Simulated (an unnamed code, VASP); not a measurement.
# Be36H (interstitial H in hcp Be, hop from a tetrahedral to the next octahedral site): VASP beside the unnamed code

Aim: how closely do two programs agree when they are given the same cell, functional and k mesh? The unnamed-code run is a path of several images between two structures; VASP solves one of them, and the two are compared there.

Calculated with the unnamed code; plane waves, with VASP 6.6.1 beside it; PBEsol.

## (1) Set-up

The cell holds 37 atoms: 36 Be and 1 H. Cell: a = 6.764 Å, b = 6.764 Å, c = 7.118 Å, α = 90.0°, β = 90.0°, γ = 120.0°. It derives from Be (Be (P6_3/mmc)). Nearest the centre at fractional (0.444, 0.556, 0.438): H37 at 0.29 Å, Be19 at 1.34 Å, Be6 at 1.51 Å, Be22 at 1.51 Å, Be18 at 1.51 Å, Be17 at 2.24 Å, Be7 at 2.63 Å, Be23 at 2.63 Å.

## (2) the unnamed code: path of images, PBEsol

The unnamed code runs on its default PAW (the set named soft_2) files.

A single point takes one fixed geometry, so differences don't come from the geometry; what else differs is listed under the comparison.

File input.yaml:

```yaml
crystal:
  lattice:
    - [6.76410574, 0.0, 0.0]
    - [-3.38205287, 5.8578874, 0.0]
    - [0.0, 0.0, 7.11757766]
  atoms:
    - { symbol: Be, position: [0.112086419, 0.222518505, 0.126241986] }
    - { symbol: Be, position: [0.221618763, 0.109904192, 0.376426887] }
    - { symbol: Be, position: [0.111031642, 0.221538463, 0.626496354] }
    - { symbol: Be, position: [0.222046074, 0.110758814, 0.876477405] }
    - { symbol: Be, position: [0.112086419, 0.55623458, 0.126241986] }
    - { symbol: Be, position: [0.197774977, 0.432220822, 0.374857326] }
    - { symbol: Be, position: [0.111031642, 0.556159846, 0.626496354] }
    - { symbol: Be, position: [0.222591127, 0.444628897, 0.875515443] }
    - { symbol: Be, position: [0.111111111, 0.888888889, 0.127506371] }
    - { symbol: Be, position: [0.221618763, 0.778381237, 0.376426887] }
    - { symbol: Be, position: [0.111111111, 0.888888889, 0.625642833] }
    - { symbol: Be, position: [0.222046074, 0.777953926, 0.876477405] }
    - { symbol: Be, position: [0.44376542, 0.222518505, 0.126241986] }
    - { symbol: Be, position: [0.552436307, 0.109551487, 0.37667134] }
    - { symbol: Be, position: [0.443840154, 0.221538463, 0.626496354] }
    - { symbol: Be, position: [0.556707734, 0.111687201, 0.876450617] }
    - { symbol: Be, position: [0.444444444, 0.555555556, 0.122352966] }
    - { symbol: Be, position: [0.567779178, 0.432220822, 0.374857326] }
    - { symbol: Be, position: [0.444444444, 0.555555556, 0.625417824] }
    - { symbol: Be, position: [0.555371103, 0.444628897, 0.875515443] }
    - { symbol: Be, position: [0.44376542, 0.887913581, 0.126241986] }
    - { symbol: Be, position: [0.567779178, 0.802225023, 0.374857326] }
    - { symbol: Be, position: [0.443840154, 0.888968358, 0.626496354] }
    - { symbol: Be, position: [0.555371103, 0.777408873, 0.875515443] }
    - { symbol: Be, position: [0.777777778, 0.222222222, 0.129900256] }
    - { symbol: Be, position: [0.890448513, 0.109551487, 0.37667134] }
    - { symbol: Be, position: [0.777777778, 0.222222222, 0.623796721] }
    - { symbol: Be, position: [0.888312799, 0.111687201, 0.876450617] }
    - { symbol: Be, position: [0.777481495, 0.55623458, 0.126241986] }
    - { symbol: Be, position: [0.890448513, 0.447563693, 0.37667134] }
    - { symbol: Be, position: [0.778461537, 0.556159846, 0.626496354] }
    - { symbol: Be, position: [0.888312799, 0.443292266, 0.876450617] }
    - { symbol: Be, position: [0.777481495, 0.887913581, 0.126241986] }
    - { symbol: Be, position: [0.890095808, 0.778381237, 0.376426887] }
    - { symbol: Be, position: [0.778461537, 0.888968358, 0.626496354] }
    - { symbol: Be, position: [0.889241186, 0.777953926, 0.876477405] }
    - { symbol: H, position: [0.444444444, 0.555555556, 0.397255931] }
basis:
  ecutwfc: 420
  xc_grid: 2
hamiltonian:
  xc: pbesol
kpoints:
  mp_grid: { grid: [5, 5, 4] }
scf:
  occupations: { method: methfessel_paxton, width: 0.1 }
  max_iter: 120
output:
  forces: true
neb:
  images: 3
  f_tol: 0.04
  climbing: true
  initial_path: idpp
  max_iterations: 45
  order_check: false
  final_atoms:
    - { symbol: Be, position: [0.111380686, 0.222502521, 0.126257121] }
    - { symbol: Be, position: [0.218485128, 0.103461484, 0.373518366] }
    - { symbol: Be, position: [0.103422956, 0.218523656, 0.629129932] }
    - { symbol: Be, position: [0.222463992, 0.111419214, 0.876391176] }
    - { symbol: Be, position: [0.110769228, 0.556363899, 0.124568037] }
    - { symbol: Be, position: [0.218485128, 0.448648, 0.373518366] }
    - { symbol: Be, position: [0.11020362, 0.556929507, 0.626860162] }
    - { symbol: Be, position: [0.222463992, 0.444669135, 0.876391176] }
    - { symbol: Be, position: [0.110769228, 0.888029685, 0.124568037] }
    - { symbol: Be, position: [0.222011282, 0.777817819, 0.376542555] }
    - { symbol: Be, position: [0.11020362, 0.886898469, 0.626860162] }
    - { symbol: Be, position: [0.222837175, 0.778230766, 0.875742858] }
    - { symbol: Be, position: [0.444630606, 0.222502521, 0.126257121] }
    - { symbol: Be, position: [0.556890979, 0.110242149, 0.375788135] }
    - { symbol: Be, position: [0.448609471, 0.218523656, 0.629129932] }
    - { symbol: Be, position: [0.556325371, 0.110807756, 0.87808026] }
    - { symbol: Be, position: [0.444630606, 0.555752442, 0.126257121] }
    - { symbol: Be, position: [0.563671643, 0.448648, 0.373518366] }
    - { symbol: Be, position: [0.448609471, 0.563710171, 0.629129932] }
    - { symbol: Be, position: [0.555713913, 0.444669135, 0.876391176] }
    - { symbol: Be, position: [0.444257424, 0.88894089, 0.126905439] }
    - { symbol: Be, position: [0.556890979, 0.780273187, 0.375788135] }
    - { symbol: Be, position: [0.445083317, 0.889353837, 0.626105742] }
    - { symbol: Be, position: [0.556325371, 0.779141971, 0.87808026] }
    - { symbol: Be, position: [0.778192237, 0.222875703, 0.126905439] }
    - { symbol: Be, position: [0.886859941, 0.110242149, 0.375788135] }
    - { symbol: Be, position: [0.777779291, 0.22204981, 0.626105742] }
    - { symbol: Be, position: [0.887991156, 0.110807756, 0.87808026] }
    - { symbol: Be, position: [0.779103443, 0.556363899, 0.124568037] }
    - { symbol: Be, position: [0.889315308, 0.445121845, 0.376542555] }
    - { symbol: Be, position: [0.780234658, 0.556929507, 0.626860162] }
    - { symbol: Be, position: [0.888902362, 0.444295952, 0.875742858] }
    - { symbol: Be, position: [0.778192237, 0.88894089, 0.126905439] }
    - { symbol: Be, position: [0.889315308, 0.777817819, 0.376542555] }
    - { symbol: Be, position: [0.777779291, 0.889353837, 0.626105742] }
    - { symbol: Be, position: [0.888902362, 0.778230766, 0.875742858] }
    - { symbol: H, position: [0.333547299, 0.333585828, 0.501324149] }
```

On the command line:

```
> dft run input.yaml --threads 4 --pin off --max-ram 14131MiB --backend cpu --events-out ev --progress --plain --runs-dir out
```

Numbers of over 12 decimals in the logs are rounded to 6 here.

The log of the run:

```text
Warning: neb: disabling space-group detection — the band's intermediate images generally break the endpoint symmetry, so no spatial operation reduces the k-mesh or symmetrises the density, except that a semilocal band can use its path's symmetry ahead of convergence; time reversal is kept, so that k and −k are solved as one point where they differ and the mesh holds both, and exact exchange and, on two spinor compone [...]
Engine: dft, aarch64-unknown-linux-gnu
Pseudopotentials: kind: paw
Pseudopotential: Be, paw, valence charge 2, recommended cutoff 420 eV (normal), Be.paw
Pseudopotential: H, paw, valence charge 1, recommended cutoff 420 eV (normal), H.paw
Functional definition: PBEsol
  exchange = pbesol_x
  correlation = pbesol_c
parallel-image band execution: 3 concurrent image workers
NEB image 0
Crystal: 37 atoms, lattice volume = 282.022 Å³
Basis set: ecut = 420 eV, 5543 PW (Γ), exchange–correlation on 96×96×96 points (8 copies of the dense FFT grid, shifted against one another)
Bands: 74, of which v1, the nominal top of the filled ones, is band 37 counted from 1 (36 counted from 0)
Symmetry: 1 space group operations
k-points: 51 of 100 (time reversal used)
Non-local potential: Be, projectors of the file, l = 0: 2, l = 1: 2, l = 2: 1
Non-local potential: H, projectors of the file, l = 0: 2, l = 1: 1
PAW form: soft (Blöchl's): semilocal exchange-correlation on the pseudo side does not see the compensation charge
PAW frozen core: Be, regenerated for the run's functional, and the local potential with it (the file was generated under x = pbe(κ = 0.804, μ = 0.219515), c = pbe(β = 0.066725))
PAW one-centre angular grid: Be, 110 points (default); XC on 64 Gauss nodes
PAW one-centre angular grid: H, 110 points (default); XC on 64 Gauss nodes
Initial density: superposition of atomic densities (neutral atoms: chi_scale 0, normalization atom), corrected by the library's trained network
Initial wavefunctions: pseudopotential atomic-orbital guess
Functional: x = pbesol(κ = 0.804, μ = 0.123457), c = pbesol(β = 0.046)
SCF iter   1: F=—  HF=-3266.575474 eV  |F-HF|=—  |Δ(HF+E_count)|=         —  Δρ=2.81e-3  dr2=5.47e-2  ethr=1.77e-3  ⟨swp⟩=7.7  Hψ=22829  notcnv=0  defer=451
preconditioner: auto → Kerker (q_TF=auto, 2.178 Å⁻¹)  [metal: Δε(μ)=0.007 eV  Ē_g=9.666 eV  σ=0.100 eV  W_gap=0.06  n_scr=58 (ndim 8)  ℏωp=18.9 eV  f_vac=0.000  D(μ)=2.99/eV (n_scr^D=8)]
SCF iter   2: F=—  HF=-3266.565803 eV  |F-HF|=—  |Δ(HF+E_count)|=   9.67e-3  S|Δr|=    0.00e0  Δρ=1.66e-3  dr2=1.87e-2  ethr=7.49e-5  ⟨swp⟩=1.2  Hψ=4561  notcnv=0  defer=534
SCF iter   3: F=—  HF=-3266.560389 eV  |F-HF|=—  |Δ(HF+E_count)|=   5.41e-3  S|Δr|=    0.00e0  Δρ=1.40e-4  dr2=4.11e-5  ethr=2.56e-5  ⟨swp⟩=2.1  Hψ=3524  notcnv=0  defer=534
SCF iter   4: F=—  HF=-3266.561093 eV  |F-HF|=—  |Δ(HF+E_count)|=   7.04e-4  S|Δr|=    0.00e0  Δρ=2.12e-5  dr2=1.24e-6  ethr=5.63e-8  ⟨swp⟩=2.8  Hψ=4136  notcnv=0  defer=534
SCF iter   5: F=-3266.561093 eV  HF=-3266.561093 eV  |F-HF|=1.59e-8  |Δ(HF+E_count)|=   3.15e-7  S|Δr|=    0.00e0  Δρ=2.79e-6  dr2=2.73e-8  ethr=1.37e-10  ⟨swp⟩=3.9  Hψ=8257  notcnv=0
SCF 1 converged in 5 iterations: F = -3266.561093 eV  dr2 = 2.73e-8
  greatest PAW one-centre occupation: 0.383 electrons in one spin orbital (limit 2), on the H atom at site 36 (counted from 0), in its partial waves of l = 0
NSCF: frozen V_eff on 51 k-points
NEB image 4
SCF iter   1: F=—  HF=-3266.422912 eV  |F-HF|=—  |Δ(HF+E_count)|=         —  Δρ=3.17e-3  dr2=2.51e-2  ethr=1.77e-3  ⟨swp⟩=7.8  Hψ=22769  notcnv=0  defer=390
preconditioner: auto → Kerker (q_TF=auto, 2.178 Å⁻¹)  [metal: Δε(μ)=0.056 eV  Ē_g=9.653 eV  σ=0.100 eV  W_gap=0.43  n_scr=58 (ndim 8)  ℏωp=18.9 eV  f_vac=0.000  D(μ)=5.41/eV (n_scr^D=28)]
SCF iter   2: F=—  HF=-3266.416599 eV  |F-HF|=—  |Δ(HF+E_count)|=   6.31e-3  S|Δr|=    0.00e0  Δρ=1.81e-3  dr2=8.25e-3  ethr=3.43e-5  ⟨swp⟩=1.3  Hψ=4556  notcnv=0  defer=446
SCF iter   3: F=—  HF=-3266.414021 eV  |F-HF|=—  |Δ(HF+E_count)|=   2.58e-3  S|Δr|=    0.00e0  Δρ=1.33e-4  dr2=4.69e-5  ethr=1.13e-5  ⟨swp⟩=2.0  Hψ=4021  notcnv=0  defer=446
SCF iter   4: F=—  HF=-3266.414675 eV  |F-HF|=—  |Δ(HF+E_count)|=   6.54e-4  S|Δr|=    0.00e0  Δρ=7.62e-6  dr2=2.43e-7  ethr=6.42e-8  ⟨swp⟩=2.0  Hψ=4079  notcnv=0  defer=446
SCF iter   5: F=-3266.414675 eV  HF=-3266.414675 eV  |F-HF|=9.39e-9  |Δ(HF+E_count)|=   4.20e-8  S|Δr|=    0.00e0  Δρ=2.19e-6  dr2=1.69e-8  ethr=1.37e-10  ⟨swp⟩=3.2  Hψ=7779  notcnv=0
[...]
atom   2  Be    -0.00048788     0.00152716    -0.00005882
  atom   3  Be    -0.00088113    -0.00015951    -0.00124653
  atom   4  Be    -0.00042013     0.00070445     0.00034451
  atom   5  Be    -0.00070612     0.00010535     0.00108377
  atom   6  Be     0.00176249    -0.00128419    -0.00167229
  atom   7  Be     0.00210808    -0.00048712    -0.00264378
  atom   8  Be    -0.00164314    -0.00017399    -0.00247813
  atom   9  Be     0.00025332    -0.00047847     0.00046154
  atom  10  Be     0.00081922    -0.00064348     0.00071007
  atom  11  Be     0.00026490    -0.00088733     0.00076014
  atom  12  Be     0.00145618    -0.00052435    -0.00053411
  atom  13  Be    -0.00069211    -0.00113171    -0.00030957
  atom  14  Be     0.00065013    -0.00066890    -0.00059408
  atom  15  Be    -0.00212859     0.00040071    -0.00164194
  atom  16  Be    -0.00037929    -0.00074051     0.00067618
  atom  17  Be     0.00065910     0.00156553    -0.00041793
  atom  18  Be    -0.00161515    -0.00304479    -0.00452812
  atom  19  Be    -0.00123987     0.00531793     0.01339428
  atom  20  Be     0.00007462    -0.00003504     0.00157901
  atom  21  Be     0.00113976    -0.00041509     0.00019939
  atom  22  Be    -0.00053000    -0.00247937     0.00111225
  atom  23  Be     0.00034195    -0.00079006    -0.00105160
  atom  24  Be    -0.00021751     0.00229113     0.00226321
  atom  25  Be     0.00001192     0.00044935     0.00063578
[...]
atom  30  Be    -0.00008613     0.00023201     0.00149458
  atom  31  Be     0.00159257     0.00030793     0.00070264
  atom  32  Be     0.00003205     0.00118492     0.00008214
  atom  33  Be    -0.00004694    -0.00046315    -0.00063593
  atom  34  Be     0.00069166     0.00032179    -0.00030470
  atom  35  Be    -0.00001480     0.00170910     0.00006265
  atom  36  Be    -0.00050293    -0.00119977     0.00011570
  atom  37  H     -0.00283978    -0.00018659    -0.00639019
  max |Σ_I F_I| component: 3.69e-5 eV/Å
--- Band table (eV; the first three rows and the last of 51) ---
  k-point 0: bands = [... 33 lower, 7.7509, 7.7963, 7.8732, 7.8963, 7.9061, 8.3169, 8.4565, 8.5540, ... 33 higher]
  k-point 1: bands = [... 33 lower, 7.1215, 7.1850, 7.1902, 7.2060, 7.2369, 7.3024, 7.3099, 9.5545, ... 33 higher]
  k-point 2: bands = [... 33 lower, 6.9086, 7.1593, 7.1598, 7.1738, 7.1832, 7.1890, 7.2025, 10.5493, ... 33 higher]
  k-point 50: bands = [... 33 lower, 6.7582, 6.8502, 8.0455, 9.1564, 9.4047, 9.8442, 10.0595, 10.1250, ... 33 higher]
this run last wrote the band of iteration 7 to <dir>
--- NEB band (5 images, 7 band iterations, 115 SCF iterations) ---
  forward barrier  = 0.430012 eV
  backward barrier = 0.283595 eV
  lagrangian_above_aufbau_ev (what the smearing adds, to first order; not taken off the barriers): saddle image -0.000827 eV, end points -0.002486 and +0.000463 eV
  climbing image's point = of an order that was not read
  energies are F+E_penalty+E_count in eV, relative to image 0
  image     s (Å)  Δ vs image 0  max|band force component| (eV/Å)
      0    0.0000      0.000000                                 —
      1    0.4143      0.198884                          1.140e-2
  *   2    0.8284      0.430012                          1.308e-2
      3    1.1944      0.284330                          4.268e-3
      4    1.5604      0.146417                                 —
  climbing-image geometry (image 2):
  cell:  # Å, volume = 282.0224 Å³
    - [6.76410574, 0.0, 0.0]
    - [-3.38205287, 5.8578874, 0.0]
    - [0.0, 0.0, 7.11757766]
  atoms:
    - { symbol: Be, position: [0.111266, 0.221709, 0.125033] }
    - { symbol: Be, position: [0.220058, 0.106672, 0.374212] }
    - { symbol: Be, position: [0.105818, 0.218500, 0.627337] }
    - { symbol: Be, position: [0.222699, 0.111959, 0.875548] }
    - { symbol: Be, position: [0.112013, 0.556848, 0.123094] }
    - { symbol: Be, position: [0.201389, 0.440271, 0.368600] }
    - { symbol: Be, position: [0.109967, 0.557466, 0.626927] }
    - { symbol: Be, position: [0.221656, 0.444484, 0.874484] }
    - { symbol: Be, position: [0.110553, 0.887712, 0.126612] }
    - { symbol: Be, position: [0.221481, 0.776678, 0.376125] }
    - { symbol: Be, position: [0.111546, 0.889689, 0.625359] }
    - { symbol: Be, position: [0.222756, 0.779320, 0.876072] }
    - { symbol: Be, position: [0.443866, 0.221714, 0.125029] }
    - { symbol: Be, position: [0.555087, 0.110619, 0.376771] }
    - { symbol: Be, position: [0.446152, 0.218485, 0.627333] }
    - { symbol: Be, position: [0.556188, 0.110894, 0.877100] }
    - { symbol: Be, position: [0.443711, 0.554010, 0.121476] }
    - { symbol: Be, position: [0.572343, 0.440296, 0.368610] }
    - { symbol: Be, position: [0.449453, 0.565466, 0.635359] }
    - { symbol: Be, position: [0.556271, 0.444481, 0.874430] }
    - { symbol: Be, position: [0.444112, 0.888400, 0.127480] }
    - { symbol: Be, position: [0.559636, 0.785852, 0.375507] }
    - { symbol: Be, position: [0.444731, 0.888211, 0.626437] }
    - { symbol: Be, position: [0.557314, 0.781207, 0.880177] }
[...]
- { symbol: Be, position: [0.778243, 0.556832, 0.123115] }
    - { symbol: Be, position: [0.890161, 0.446884, 0.376914] }
    - { symbol: Be, position: [0.780862, 0.557450, 0.626878] }
    - { symbol: Be, position: [0.888573, 0.443742, 0.875331] }
    - { symbol: Be, position: [0.777675, 0.888396, 0.127490] }
    - { symbol: Be, position: [0.888588, 0.776668, 0.376132] }
    - { symbol: Be, position: [0.776876, 0.888178, 0.626423] }
    - { symbol: Be, position: [0.889960, 0.779327, 0.876062] }
    - { symbol: H, position: [0.389719, 0.445935, 0.461342] }
```

Elapsed: 13 min, on 4 threads of Arm Neoverse V1, shared host; peak memory 3.4 GiB.

(Continued in part 2 of 2.)

[Lines on the potential files, build, host, timing and source positions are cut from VASP's logs without a mark.]

[Logs are printed without paths, hosts, clocks, repeated set-up lines and the standing remarks that a program may print on its own settings, such as how far it seeks lower states.]

[Hosts, paths, dates, database ids (printed as entryN), source tags and the programs' standing remarks are cut or masked in the printed files.]

[VASP runs that did not converge can be left out without a line of their own.]
